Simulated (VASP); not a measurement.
# C (R-3m) in VASP: further runs

The runs below take C through single point, with LDA.

Program: VASP 6.6.1. These are calculated values, not measurements. Logs are shortened: lines on timing, memory, paths and dates and some standing lists are left out, and cuts for length are marked.

## 1. The cell of the first run

It takes space group R-3m (No. 166, trigonal). The conventional cell has a = 2.547 Å, b = 2.547 Å, c = 6.172 Å, α = 90.00°, β = 90.00°, γ = 120.00°. C (site symmetry 3m) has 4 C at 1.54 to 1.56 Å as nearest neighbours.

This isn't the form of C at room conditions, which is graphite.

## 2. Single point, LDA (biaxial strain +1%)

Input file INCAR:

```
SYSTEM = C
ALGO = Normal
EDIFF = 1E-6
ENCUT = 520
ISIF = 2
ISMEAR = 0
LASPH = .True.
LCHARG = .True.
LELF = .True.
LREAL = .False.
LUSENCCL = .False.
LVHAR = .True.
LWAVE = .False.
NBANDS = 11
NELM = 100
PREC = Accurate
SIGMA = 0.01
```

Input file KPOINTS:

```
k-points
0
Gamma
  8 8 8
  0 0 0
```

Input file POSCAR:

```
C
1.0
   -1.2736433500     -0.7353383293      2.0574043668
    1.2736433500     -0.7353383293      2.0574043668
    0.0000000000      1.4706766636      2.0574043650
C
2
Direct
    0.4999431452      0.4999431452      0.4999431452
    0.7500568548      0.7500568548      0.7500568548
```

Potentials or basis: VASP PAW LDA potentials, release 64 (C).

On the command line:

```bash
$ cat potpaw_LDA.64/C/POTCAR > POTCAR
$ mpirun -np 1 vasp_std > vasp.out
```

OUTCAR:

```text
SYSTEM = C
   EDIFF = 1E-6
   ENCUT = 520
   ISIF = 2
   ISMEAR = 0
   LASPH = .True.
   LREAL = .False.
   NELM = 100
   PREC = Accurate

 ion  position               nearest neighbor table
   1  0.500  0.500  0.500-   2 1.54   2 1.56   2 1.56   2 1.56
   2  0.750  0.750  0.750-   1 1.54   1 1.56   1 1.56   1 1.56

  LATTYP: Found a trigonal (rhomboedric) cell.
 ALAT       =     2.5289924021
 COS(alpha) =     0.4927400071

  Lattice vectors:

 A1 = (  -1.2736433500,  -0.7353383293,   2.0574043668)
 A2 = (   1.2736433500,  -0.7353383293,   2.0574043668)
 A3 = (   0.0000000000,   1.4706766636,   2.0574043650)

Analysis of symmetry for initial positions (statically):
=====================================================================
 Subroutine PRICEL returns:
 Original cell was already a primitive cell.

 Routine SETGRP: Setting up the symmetry group for a
 trigonal (rhombohedral) supercell.

 Subroutine GETGRP returns: Found 12 space group operations
 (whereof  6 operations were pure point group operations)
 out of a pool of 12 trial point group operations.

The static configuration has the point symmetry C_3v.
 The point group associated with its full space group is D_3d.

Analysis of symmetry for dynamics (positions and initial velocities):
=====================================================================
 Subroutine PRICEL returns:
 Original cell was already a primitive cell.

 Routine SETGRP: Setting up the symmetry group for a
 trigonal (rhombohedral) supercell.

 Subroutine GETGRP returns: Found 12 space group operations
 (whereof  6 operations were pure point group operations)
 out of a pool of 12 trial point group operations.

The dynamic configuration has the point symmetry C_3v.
 The point group associated with its full space group is D_3d.

 Subroutine INISYM returns: Found 12 space group operations
 (whereof  6 operations are pure point group operations),
 and found     1 'primitive' translations

----------------------------------------------------------------------------------------

                                     Primitive cell

  volume of cell :      11.5613

  direct lattice vectors                    reciprocal lattice vectors
    -1.273643350 -0.735338329  2.057404367    -0.392574577 -0.226653038  0.162016441
     1.273643350 -0.735338329  2.057404367     0.392574577 -0.226653038  0.162016441
     0.000000000  1.470676664  2.057404365     0.000000000  0.453306076  0.162016441

  length of vectors
[... 90 lines left out ...]
   POTIM  = 0.5000    time-step for ionic-motion
   TEBEG  =    0.0;   TEEND  =   0.0 temperature during run
   PSTRESS=    0.0 pullay stress
   NELECT =       8.0000    total number of electrons
   NUPDOWN=      -1.0000    fix difference up-down
   EMIN   =  10.00;   EMAX   =-10.00  energy-range for DOS
   EFERMI =   0.00;   METHOD = LEGACY
   ISMEAR =     0;   SIGMA  =   0.01  broadening in eV -4-tet -1-fermi 0-gaus
   EFERMI_NEDOS =   21; number of points for ismear=-14 and -15
   IALGO  =     38    algorithm
   IMIX   =      4    mixing-type and parameters
     AMIX     =   0.40;   BMIX     =  1.00
     AMIX_MAG =   1.60;   BMIX_MAG =  1.00
  volume/ion in A,a.u.               =       5.78        39.01
  Fermi-wavevector in a.u.,A,eV,Ry     =   1.448003  2.736329 28.527515  2.096713
  Thomas-Fermi vector in A             =   2.565894
   LORBIT       =      0    0 simple, 1 ext, 2 COOP (PROOUT), +10 PAW based schemes
   GGA     = CA    functional components
   LHFCALC =     F    Hartree Fock is set to
   AEXX    =    0.0000 exact exchange contribution
   IVDW    =     0    specifies the selected vdW correction
   LEPSILON=     F    determine dielectric tensor
   LRPA    =     F    only Hartree local field effects (RPA)
 non-spin polarized calculation
 Gauss-broadening in eV      SIGMA  =   0.01
  energy-cutoff  :      520.00
  volume of cell :       11.56
 maximum number of plane-waves:       331
   NGX =  9   NGY =  9   NGZ =  9

 number of electron       8.0000000 magnetization

 Free energy of the ion-electron system (eV)
  ---------------------------------------------------
  ext. energy  EPLUGINS =         0.00000000
  ---------------------------------------------------
  free energy    TOTEN  =       -20.21072597 eV

  energy without entropy =      -20.21072597  energy(sigma->0) =      -20.21072597

 E-fermi :   9.5250     XC(G=0): -13.4078

 val. band max:        9.4576196352   @ k =   0.0000   0.0000   0.0000
 cond. band min:      13.4959511361   @ k =   0.3750   0.3750   0.0000
 fundamental gap:      4.0383315008
 Fermi energy:         9.5249817304

 k-point     1 :       0.0000    0.0000    0.0000
  band No.  band energies     occupation
      1     -11.6197      2.00000
      2       9.4425      2.00000
      3       9.4425      2.00000
      4       9.4576      2.00000
      5      14.8341      0.00000
      6      14.8341      0.00000
      7      15.1355      0.00000
      8      22.5844      0.00000
      9      28.2072      0.00000
     10      35.8686      0.00000
     11      35.8686      0.00000
[... 309 lines left out ...]
 k-point    24 :       0.3750    0.1250    0.1250
  band No.  band energies     occupation
      1      -8.9516      2.00000
      2       1.7867      2.00000
      3       5.2656      2.00000
      4       7.6651      2.00000
      5      17.3171      0.00000
      6      17.8949      0.00000
      7      18.9675      0.00000
      8      23.1596      0.00000
      9      29.6303      0.00000
     10      29.9522      0.00000
     11      32.8273      0.00000

 [... further k-points ...]

------------------------ aborting loop because EDIFF is reached ----------------------------------------

  FORCE on cell =-STRESS in cart. coord.  units (eV):
  Direction    XX          YY          ZZ          XY          YZ          ZX
  --------------------------------------------------------------------------------------
  -------------------------------------------------------------------------------------
  Total       -1.6751754     -1.6751754     -0.8370515      0.0000000      0.0000000     -0.0000000
  in kB     -232.1479879   -232.1479879   -115.9996799      0.0000000      0.0000001     -0.0000000
  external PRESSURE =    -193.4318852 kB  Pullay stress =       0.0000000 kB

 VOLUME and BASIS-vectors are now :
 -----------------------------------------------------------------------------
  energy-cutoff  :      520.00
  volume of cell :       11.56
      direct lattice vectors                 reciprocal lattice vectors
    -1.273643350 -0.735338329  2.057404367    -0.392574577 -0.226653038  0.162016441
     1.273643350 -0.735338329  2.057404367     0.392574577 -0.226653038  0.162016441
     0.000000000  1.470676664  2.057404365     0.000000000  0.453306076  0.162016441

 POSITION                                       TOTAL-FORCE (eV/Angst)
 -----------------------------------------------------------------------------------
      0.00000      0.00000      3.08576         0.000000     -0.000000     -0.003472
      0.00000      0.00000      4.62951         0.000000      0.000000      0.003472
 -----------------------------------------------------------------------------------
    total drift:                               -0.000000     -0.000000     -0.000000

  FREE ENERGIE OF THE ION-ELECTRON SYSTEM (eV)
  ---------------------------------------------------
  free  energy   TOTEN  =       -20.2107259736 eV

  energy  without entropy=      -20.2107259736  energy(sigma->0) =      -20.21072597
```

OSZICAR:

```text
N       E                     dE             d eps       ncg     rms          rms(c)
DAV:   1    -0.175922876142E+01   -0.17592E+01   -0.47561E+03  1534   0.696E+02
DAV:   2    -0.205745555623E+02   -0.18815E+02   -0.18176E+02  1842   0.124E+02
DAV:   3    -0.209716727462E+02   -0.39712E+00   -0.39612E+00  1616   0.136E+01
DAV:   4    -0.209724442409E+02   -0.77149E-03   -0.77148E-03  1594   0.756E-01
DAV:   5    -0.209724453844E+02   -0.11435E-05   -0.11435E-05  1622   0.270E-02    0.555E+00
DAV:   6    -0.204085407710E+02    0.56390E+00   -0.29950E-01  1469   0.377E+00    0.322E+00
DAV:   7    -0.202109390487E+02    0.19760E+00   -0.35893E-01  1553   0.414E+00    0.687E-01
DAV:   8    -0.202107374192E+02    0.20163E-03   -0.89841E-03  1514   0.773E-01    0.283E-02
DAV:   9    -0.202107240932E+02    0.13326E-04   -0.36311E-05  1628   0.469E-02    0.204E-02
DAV:  10    -0.202107260242E+02   -0.19310E-05   -0.22770E-06  1533   0.123E-02    0.485E-03
DAV:  11    -0.202107259736E+02    0.50693E-07   -0.11554E-07   786   0.259E-03
   1 F= -.20210726E+02 E0= -.20210726E+02  d E =-.216463E-24
```

It took 61 s on 1 × NVIDIA H100 80GB with 1 thread of AMD EPYC 7R13 (Zen 3), shared host; peak memory 1.2 GiB.

Results:

| Property | Result |
| --- | --- |
| Free energy | -20.2107 eV |
| Pressure | -19.3 GPa |
| Largest force | 0.003 eV/Å |
| Band gap on the k mesh | 4.04 eV, indirect (least direct gap 5.38 eV) |

Forces on the atoms (eV/Å):
```
C    0.000  0.000 -0.003
C    0.000  0.000  0.003
```

Levels at points of the mesh, in eV from the valence-band top:
| k point | band 2 | band 3 | band 4 | band 5 | band 6 | band 7 |
| --- | --- | --- | --- | --- | --- | --- |
| (0.00, 0.00, 0.00) | -0.02 | -0.02 | 0.00 | 5.38 | 5.38 | 5.68 |
| (0.50, 0.00, 0.00) | -13.16 | -2.73 | -2.71 | 8.21 | 8.37 | 8.87 |
| (0.50, 0.50, 0.00) | -12.45 | -6.26 | -6.11 | 4.51 | 4.80 | 16.32 |
| (0.50, 0.50, 0.50) | -13.17 | -2.85 | -2.85 | 8.23 | 8.23 | 8.50 |

Caveat: so large a pressure means that the cell lies far from this level's equilibrium, or that cutoff or potentials fall short. A k mesh can miss the band edges.

## 3. Single point, LDA (biaxial strain +2%)

Input file INCAR:

```
SYSTEM = C
ALGO = Normal ; EDIFF = 1E-7
ENCUT = 520 ; GGA = CA
ISIF = 2 ; ISMEAR = 0
LASPH = .True. ; LCHARG = .True.
LELF = .True. ; LREAL = .False.
LUSENCCL = .False. ; LVHAR = .True.
LWAVE = .False. ; NBANDS = 11
NELM = 100 ; PREC = Accurate
SIGMA = 0.01
```

KPOINTS is that of step 2.

Input file POSCAR:

```
C
1.0
   -1.2862536802     -0.7426189068      2.0554497625
    1.2862536802     -0.7426189068      2.0554497625
    0.0000000000      1.4852378187      2.0554497607
C
2
Direct
    0.4999101851      0.4999101851      0.4999101851
    0.7500898149      0.7500898149      0.7500898149
```

Potentials or basis: VASP PAW LDA potentials, release 64 (C).

On the command line:

```bash
$ cat potpaw_LDA.64/C/POTCAR > POTCAR
$ mpirun -np 1 vasp_std > vasp.out
```

Wall time 63 s (1 × NVIDIA H100 80GB with 1 thread of AMD EPYC 7R13 (Zen 3), shared host); peak memory 1.2 GiB.

Results (log left out):

* Free energy: -20.1709 eV
* Pressure: -26.3 GPa
* Largest force: 0.007 eV/Å
* Band gap on the k mesh: 3.98 eV, indirect (least direct gap 5.23 eV)

Forces in eV/Å, atoms in the order of the input:
```
C    0.000  0.000 -0.007
C    0.000  0.000  0.007
```

Stress tensor (GPa, compression positive):
```
-33.73   0.00   0.00
  0.00 -33.73   0.00
  0.00   0.00 -11.45
```

Levels at points of the mesh, in eV from the valence-band top:
```
           k point  band 1  band 2  band 3  band 4  band 5  band 6  band 7  band 8  band 9
(0.00, 0.00, 0.00)  -20.83   -0.01   -0.01    0.00    5.23    5.23    5.81   12.75   18.52
(0.50, 0.00, 0.00)  -15.30  -12.95   -2.66   -2.61    8.04    8.26    8.87   15.06   20.91
(0.50, 0.50, 0.00)  -12.44  -12.27   -6.22   -5.92    4.34    4.90   16.01   16.06   22.10
(0.50, 0.50, 0.50)  -14.90  -12.97   -2.89   -2.89    8.02    8.09    8.09   15.01   21.02
```

Caveat: so large a pressure means that the cell lies far from this level's equilibrium, or that cutoff or potentials fall short. A k mesh can miss the band edges.

## 4. Single point, LDA (biaxial strain +0.5%)

Input file INCAR:

```
SYSTEM = C
  PREC = Accurate
  ENCUT = 520
  EDIFF = 1E-6
  ISMEAR = 0
  SIGMA = 0.01
  LREAL = .FALSE.
  LASPH = .TRUE.
  NELM = 80
  ALGO = Normal
  ISIF = 2
  LWAVE = .FALSE.
  LCHARG = .TRUE.
  GGA = CA
  LELF = .TRUE.
  LVHAR = .TRUE.
  NBANDS = 11
  LUSENCCL = .FALSE.
```

Input file KPOINTS:

```
regular mesh
0
G
  8 8 8
  0 0 0
```

Input file POSCAR:

```
C
1.0
   -1.2673381849     -0.7316980405      2.0583458750
    1.2673381849     -0.7316980405      2.0583458750
    0.0000000000      1.4633960861      2.0583458732
C
2
Direct
    0.4999687288      0.4999687288      0.4999687288
    0.7500312712      0.7500312712      0.7500312712
```

On the command line:

```bash
$ cat potpaw_LDA.64/C/POTCAR > POTCAR
$ mpirun -np 1 vasp_std > vasp.out
```

Wall time 63 s (1 × NVIDIA H100 80GB with 1 thread of AMD EPYC 7R13 (Zen 3), shared host); peak memory 1.2 GiB.

Results (log left out):

```yaml
Free_energy: -20.2247 eV
Pressure: -15.6 GPa
Band_gap_on_the_k_mesh: 4.07 eV, indirect (least direct gap 5.46 eV)
```

Stress tensor (GPa, compression positive):
```
-17.56   0.00   0.00
  0.00 -17.56   0.00
  0.00   0.00 -11.63
```

Levels at points of the mesh, in eV from the valence-band top:
| k point | band 1 | band 2 | band 3 | band 4 | band 5 | band 6 | band 7 | band 8 | band 9 |
| --- | --- | --- | --- | --- | --- | --- | --- | --- | --- |
| (0.00, 0.00, 0.00) | -21.20 | -0.01 | -0.01 | 0.00 | 5.46 | 5.46 | 5.61 | 13.34 | 18.87 |
| (0.50, 0.00, 0.00) | -15.44 | -13.26 | -2.76 | -2.75 | 8.29 | 8.39 | 8.93 | 15.32 | 21.37 |
| (0.50, 0.50, 0.00) | -12.57 | -12.53 | -6.28 | -6.20 | 4.60 | 4.75 | 16.47 | 16.48 | 22.71 |
| (0.50, 0.50, 0.50) | -15.34 | -13.26 | -2.82 | -2.82 | 8.30 | 8.30 | 8.75 | 15.30 | 21.39 |

Caveat: so large a pressure means that the cell lies far from this level's equilibrium, or that cutoff or potentials fall short. A k mesh can miss the band edges.

## 5. Overview

```tsv
cell	gap on the mesh (eV)	pressure (GPa)
biaxial strain +1%	4.04	-19.3
biaxial strain +2%	3.98	-26.3
biaxial strain +0.5%	4.07	-15.6
```

Alike in all rows: task single point; level LDA; potentials or basis VASP PAW LDA potentials, release 64 (C); no spin polarisation; k mesh 8 × 8 × 8; cutoff (eV) 520; smearing gaussian 0.01 eV.

Caveats: so large a pressure means that the cell lies far from this level's equilibrium, or that cutoff or potentials fall short.

Absolute energies hang on the potentials; compare differences alone.
